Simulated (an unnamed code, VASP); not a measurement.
**Cr2CuSe4 in two plane-wave programs**

Wanted: the spread between two codes on one cell, functional and k mesh. The cell is taken from a series of runs on this material, whose earlier steps may have relaxed, scaled, displaced or heated it; both programs get it as it stands.

Main program and level: unnamed code; plane waves, with VASP 6.6.1 beside it; PBEsol.

### 1. The starting structure

The structure is cubic, space group Fd-3m (No. 227). Conventional cell: a = 10.337 Å, b = 10.337 Å, c = 10.337 Å, α = 90.00°, β = 90.00°, γ = 90.00°. Se has 1 Cu at 2.37 Å and 3 Cr at 2.51 Å nearest. Nearest to Cu lie 4 Se at 2.37 Å. Nearest to Cr lie 6 Se at 2.51 Å. Farther neighbours and most contacts between anions are not listed.

### 2. The unnamed code: single point, PBEsol

The unnamed code runs on its PAW soft_1 files.

With cell and atoms fixed, the geometry can't cause a difference; cores, projectors, grids and the points listed under the comparison can.

The input, input.yaml:

```yaml
crystal:
  lattice:
    - [0.0, 5.1685, 5.1685]
    - [5.1685, 0.0, 5.1685]
    - [5.1685, 5.1685, 0.0]
  atoms:
    - { symbol: Se, position: [0.86761, 0.86761, 0.39717] }
    - { symbol: Se, position: [0.38239, 0.85283, 0.38239] }
    - { symbol: Se, position: [0.86761, 0.86761, 0.86761] }
    - { symbol: Se, position: [0.85283, 0.38239, 0.38239] }
    - { symbol: Se, position: [0.86761, 0.39717, 0.86761] }
    - { symbol: Se, position: [0.38239, 0.38239, 0.85283] }
    - { symbol: Se, position: [0.39717, 0.86761, 0.86761] }
    - { symbol: Se, position: [0.38239, 0.38239, 0.38239] }
    - { symbol: Cu, position: [0.0, 0.0, 0.0] }
    - { symbol: Cu, position: [0.25, 0.25, 0.25] }
    - { symbol: Cr, position: [0.625, 0.125, 0.625], spin: 3.0 }
    - { symbol: Cr, position: [0.625, 0.625, 0.125], spin: 3.0 }
    - { symbol: Cr, position: [0.125, 0.625, 0.625], spin: 3.0 }
    - { symbol: Cr, position: [0.625, 0.625, 0.625], spin: 3.0 }
magnetization:
  spin_polarized: true
kpoints:
  mp_grid: { grid: [4, 4, 4] }
  band_path:
    path:
      - [[0.0, 0.0, 0.0], [0.5, 0.0, 0.5], [0.5, 0.25, 0.75], [0.375, 0.375, 0.75], [0.0, 0.0, 0.0], [0.5, 0.5, 0.5], [0.625, 0.25, 0.625], [0.5, 0.25, 0.75], [0.5, 0.5, 0.5], [0.375, 0.375, 0.75]]
      - [[0.625, 0.25, 0.625], [0.5, 0.0, 0.5]]
    npoints: 4
scf:
  occupations: { method: fermi_dirac, width: 0.1 }
  n_extra_bands: 24
hamiltonian:
  xc: pbesol
  pseudopotentials: { kind: paw, paw: { folder: soft_1 }, xc_functional: pbe }
output:
  optics:
    e_range: [0, 6]
    de: 0.025
    sigma: 0.1
    drude_damping: 0.05
    nscf_kmesh: { grid: [6, 6, 6] }
    kdotp_interpolation: "on"
    bands: { spectra_wanted_up_to: 6 }
  write_bands: true
```

On the command line:

```sh
$ dft run input.yaml --threads 8 --pin off --max-ram 24576MiB --backend cpu --events-out ev --progress --plain --runs-dir out
```

Numbers of over 12 decimals in the logs are rounded to 6 here.

The log of the run:

```text
Warning: the band count 135 (scf.n_extra_bands) hosts the net moment |M| = 12.0000 μB (N_el = 222) but caps the reachable moment at 2·n_bands − N_el = 48.0000 μB, below the 141 bands that the automatic rule leaves for it — a moment growing past the seed, or the majority channel's smearing tail, pins there with fewer empty majority states than that count leaves; raise or omit scf.n_extra_bands unless the cap is intended
scf.n_extra_bands = 24 over 111 filled bands (N_el = 222.0): the run solves 135 bands
Engine: dft, aarch64-unknown-linux-gnu
Pseudopotentials: kind: paw
Pseudopotential: Se, paw, valence charge 16, recommended cutoff 420 eV (normal), soft_1/Se.paw
Pseudopotential: Cu, paw, valence charge 19, recommended cutoff 420 eV (normal), soft_1/Cu.paw
Pseudopotential: Cr, paw, valence charge 14, recommended cutoff 420 eV (normal), soft_1/Cr.paw
Functional definition: PBEsol
  exchange = pbesol_x
  correlation = pbesol_c
Crystal: 14 atoms, lattice volume = 276.136 Å³
Basis set: ecut = 420 eV, 5329 PW (Γ)
Bands: 135, of which v1, the nominal top of the filled ones, is band 111 counted from 1 (110 counted from 0)
Symmetry: 48 space group operations
Space group: Fd-3m (ITA 227), of the structure as read, at distance tolerance 6.5e-5 Å
Magnetic group: BNS 227.128 (UNI 1630), of the structure as read, at distance tolerance 6.5e-5 Å
k-points: 8 of 64
Non-local potential: Se, projectors of the file, l = 0: 2, l = 1: 2, l = 2: 3, l = 3: 1
Non-local potential: Cu, projectors of the file, l = 0: 3, l = 1: 2, l = 2: 3, l = 3: 1
Non-local potential: Cr, projectors of the file, l = 0: 3, l = 1: 2, l = 2: 3, l = 3: 1
PAW form: soft (Blöchl's): semilocal exchange-correlation on the pseudo side does not see the compensation charge
PAW frozen core: Se, regenerated for the run's functional, and the local potential with it (the file was generated under x = pbe(κ = 0.804, μ = 0.219515), c = pbe(β = 0.066725))
PAW frozen core: Cu, regenerated for the run's functional, and the local potential with it (the file was generated under x = pbe(κ = 0.804, μ = 0.219515), c = pbe(β = 0.066725))
PAW frozen core: Cr, regenerated for the run's functional, and the local potential with it (the file was generated under x = pbe(κ = 0.804, μ = 0.219515), c = pbe(β = 0.066725))
PAW one-centre angular grid: Se, 590 points (default); XC on 64 Gauss nodes
PAW one-centre angular grid: Cu, 590 points (default); XC on 64 Gauss nodes
PAW one-centre angular grid: Cr, 590 points (default); XC on 64 Gauss nodes
Initial density: superposition of atomic densities (chi_scale 0.1, normalization cell, long waves kept (reshape's long-wave potential 0.09 eV rms))
Starting moments: Σ|m| = 12 μB on 4 of 14 sites
Initial wavefunctions: pseudopotential atomic-orbital guess
Functional: x = pbesol(κ = 0.804, μ = 0.123457), c = pbesol(β = 0.046)
SCF iter   1: F=—  HF=-69999.431766 eV  |F-HF|=—  |Δ(HF+E_count)|=         —  Δρ=2.80e-1 (↑2.80e-1 ↓2.61e-1)  dr2=8.20e2  dr2_m=3.44e-1  M=9.797 μB ∫|m|=10.998 μB  β_m=0.30  ethr=3.10e-3  ⟨swp⟩=5.5  Hψ=7182  notcnv=0  defer=6
Mixer restart at iter 1: flushing history
preconditioner: auto → Kerker (q_TF=auto, 2.631 Å⁻¹)  [metal: Δε(μ)=0.009 eV  Ē_g=7.986 eV  σ=0.100 eV  W_gap=0.02  n_scr=64 (ndim 8)  ℏωp=21.7 eV  f_vac=0.031  D(μ)=23.69/eV (n_scr^D=282)]
spin=Collinear: Kerker preconditioning applied to the charge; magnetization (m = ρ↑ − ρ↓) channel mixes plain (no charge-response kernel on spin).
SCF iter   2: F=—  HF=-70012.426968 eV  |F-HF|=—  |Δ(HF+E_count)|=    1.30e1  Δρ=1.30e-1 (↑1.30e-1 ↓1.23e-1)  dr2=8.92e1  dr2_m=4.40e-1  M=10.192 μB ∫|m|=11.970 μB  β_m=0.26  ethr=3.10e-3  ⟨swp⟩=4.1  Hψ=6145  notcnv=0  defer=37
SCF iter   3: F=—  HF=-69980.348784 eV  |F-HF|=—  |Δ(HF+E_count)|=    3.21e1  Δρ=7.21e-2 (↑7.21e-2 ↓7.03e-2)  dr2=2.97e1  dr2_m=3.27e-1  M=10.305 μB ∫|m|=12.350 μB  β_m=0.41  ethr=3.10e-3  ⟨swp⟩=4.0  Hψ=6129  notcnv=0  defer=99
SCF iter   4: F=—  HF=-69974.244403 eV  |F-HF|=—  |Δ(HF+E_count)|=    6.10e0  Δρ=1.71e-2 (↑1.22e-2 ↓1.71e-2)  dr2=2.00e0  dr2_m=2.77e-1  M=10.512 μB ∫|m|=13.029 μB  β_m=0.71  ethr=3.10e-3  ⟨swp⟩=3.7  Hψ=5335  notcnv=0  defer=102
SCF iter   5: F=—  HF=-69975.321933 eV  |F-HF|=—  |Δ(HF+E_count)|=    1.08e0  Δρ=3.48e-2 (↑3.48e-2 ↓2.26e-2)  dr2=5.66e0  dr2_m=1.13e-1  M=10.347 μB ∫|m|=13.366 μB  β_m=0.60  ethr=9.03e-4  ⟨swp⟩=2.7  Hψ=4620  notcnv=0  defer=94
SCF iter   6: F=—  HF=-69974.550783 eV  |F-HF|=—  |Δ(HF+E_count)|=   7.71e-1  Δρ=1.78e-2 (↑1.78e-2 ↓1.17e-2)  dr2=1.70e0  dr2_m=3.01e-2  M=10.363 μB ∫|m|=13.429 μB  β_m=0.80  ethr=9.03e-4  ⟨swp⟩=2.0  Hψ=3127  notcnv=0  defer=94
SCF iter   7: F=—  HF=-69974.300506 eV  |F-HF|=—  |Δ(HF+E_count)|=   2.50e-1  Δρ=3.51e-3 (↑3.51e-3 ↓3.18e-3)  dr2=1.13e-1  dr2_m=1.55e-3  M=10.423 μB ∫|m|=13.543 μB  β_m=0.79  ethr=7.64e-4  ⟨swp⟩=2.0  Hψ=3045  notcnv=0  defer=94
[...]
NSCF: frozen V_eff on 42 k-points
NSCF: frozen V_eff on 16 k-points
output.optics: what the bands over the 166 summed would add to eps1, eps2 and the energy-loss function is held between a lower and an upper bound (9 Lanczos steps). eps1, eps2 and their loss function (loss_summed_bands) are given on every row as the summed bands alone make them. Along an axis, on a row where the two bounds hold the loss function to about 1 % of the greater of itself and 0.5 % of |1/eps|, its cell (loss_completed) is given, with the completed eps1 and eps2 that it is formed of (a cell that is left empty reads nan in the table and null in the record). The two bounds hold it so along every axis on all 240 rows up to 6.000 eV. [rest of the remark cut]
SCF converged after 24 iterations
Magnetization: 10.4232 μB (116.2116 up, 105.7884 down)
Absolute magnetization: 13.5208 μB (∫|ρ↑−ρ↓|, with the PAW one-centre terms)
Spin contamination: 0.8547 ħ² per cell (⟨S²⟩ above its minimum at these occupations)
Per-site moments (μB) at R_I (Å): [(-0.114021, 0.977765), (-0.114021, 0.977765), (-0.114021, 0.977765), (-0.114021, 0.977765), (-0.114021, 0.977765), (-0.114021, 0.977765), (-0.114021, 0.977765), (-0.114021, 0.977765), (-0.103108, 0.977765), (-0.103108, 0.977765), (2.654692, 1.035451), (2.654692, 1.035451), (2.654692, 1.035451), (2.654692, 1.035451)]
Free energy (F): -69974.285899 eV
Harris-Foulkes:  -69974.285899 eV  (|F-HF|=1.46e-11)
Internal energy: -69974.127194 eV  (E = F + TS)
E sigma→0 (E₀):  -69974.206547 eV
Entropy (-TS):   -0.158705 eV (-11.336 meV/atom)
Fermi energy:    9.859598 eV
--- Per-component energies (eV) ---
  E_band       = -4901.657989
  E_kinetic    = 2609.668321
  E_local      = -38262.070972  (includes V_loc(G=0)·N_el)
  E_nonlocal   = -837.164043
  E_hartree    = 18582.837312
  E_xc         = -1266.976845
  E_vxc        = -1479.458672  (∫ρ·V_xc dr)
  E_paw        = -25029.023601  (= ΣΔE_a)
  E_vpaw       = -4098.309815  (= ΣTr[D̂ρ^β])
  E_aug_tail   = 0.002469  (compensation charges beyond the density's cutoff)
  E_ewald      = -25780.519855
  E_core_change = 9.120019  (= ΣΔE_core)
  E_smearing   = -0.158705  (= −TS)
  E_closure    = 0.000000  (closes the sum)
  Σ components = -69974.285899   (vs F -69974.285899, Δ=0.00e0)
--- Band table (eV; the first three rows and the last of 16) ---
  k-point 0 ↑: bands = [... 107 lower, 8.8245, 8.8245, 8.9599, 8.9599, 8.9599, 9.1178, 9.1178, 9.1178, ... 20 higher]
  k-point 1 ↑: bands = [... 107 lower, 8.8601, 8.8601, 8.9598, 9.0653, 9.0653, 9.1666, 9.1666, 9.1841, ... 20 higher]
  k-point 2 ↑: bands = [... 107 lower, 8.9532, 8.9597, 9.0152, 9.0743, 9.0743, 9.1049, 9.4976, 9.5481, ... 20 higher]
  k-point 7 ↓: bands = [... 107 lower, 11.2761, 11.2799, 11.2799, 11.7305, 11.7305, 11.7346, 11.7346, 12.0195, ... 20 higher]
```

Elapsed: 5 min, on 8 threads of Arm Neoverse V2, shared host; peak memory 6.4 GiB.

The column dr2 measures how far the density is from self-consistency, as an energy; F and HF (Harris–Foulkes) agree once it is small.

(Continued in part 2 of 2.)

[Lines on the potential files, build, host, timing and source positions are cut from VASP's logs without a mark.]

[Logs are printed without paths, hosts, clocks, repeated set-up lines and the standing remarks that a program may print on its own settings, such as how far it seeks lower states.]

[Hosts, paths, dates, database ids (printed as entryN), source tags and the programs' standing remarks are cut or masked in the printed files.]

[VASP runs that did not converge can be left out without a line of their own.]
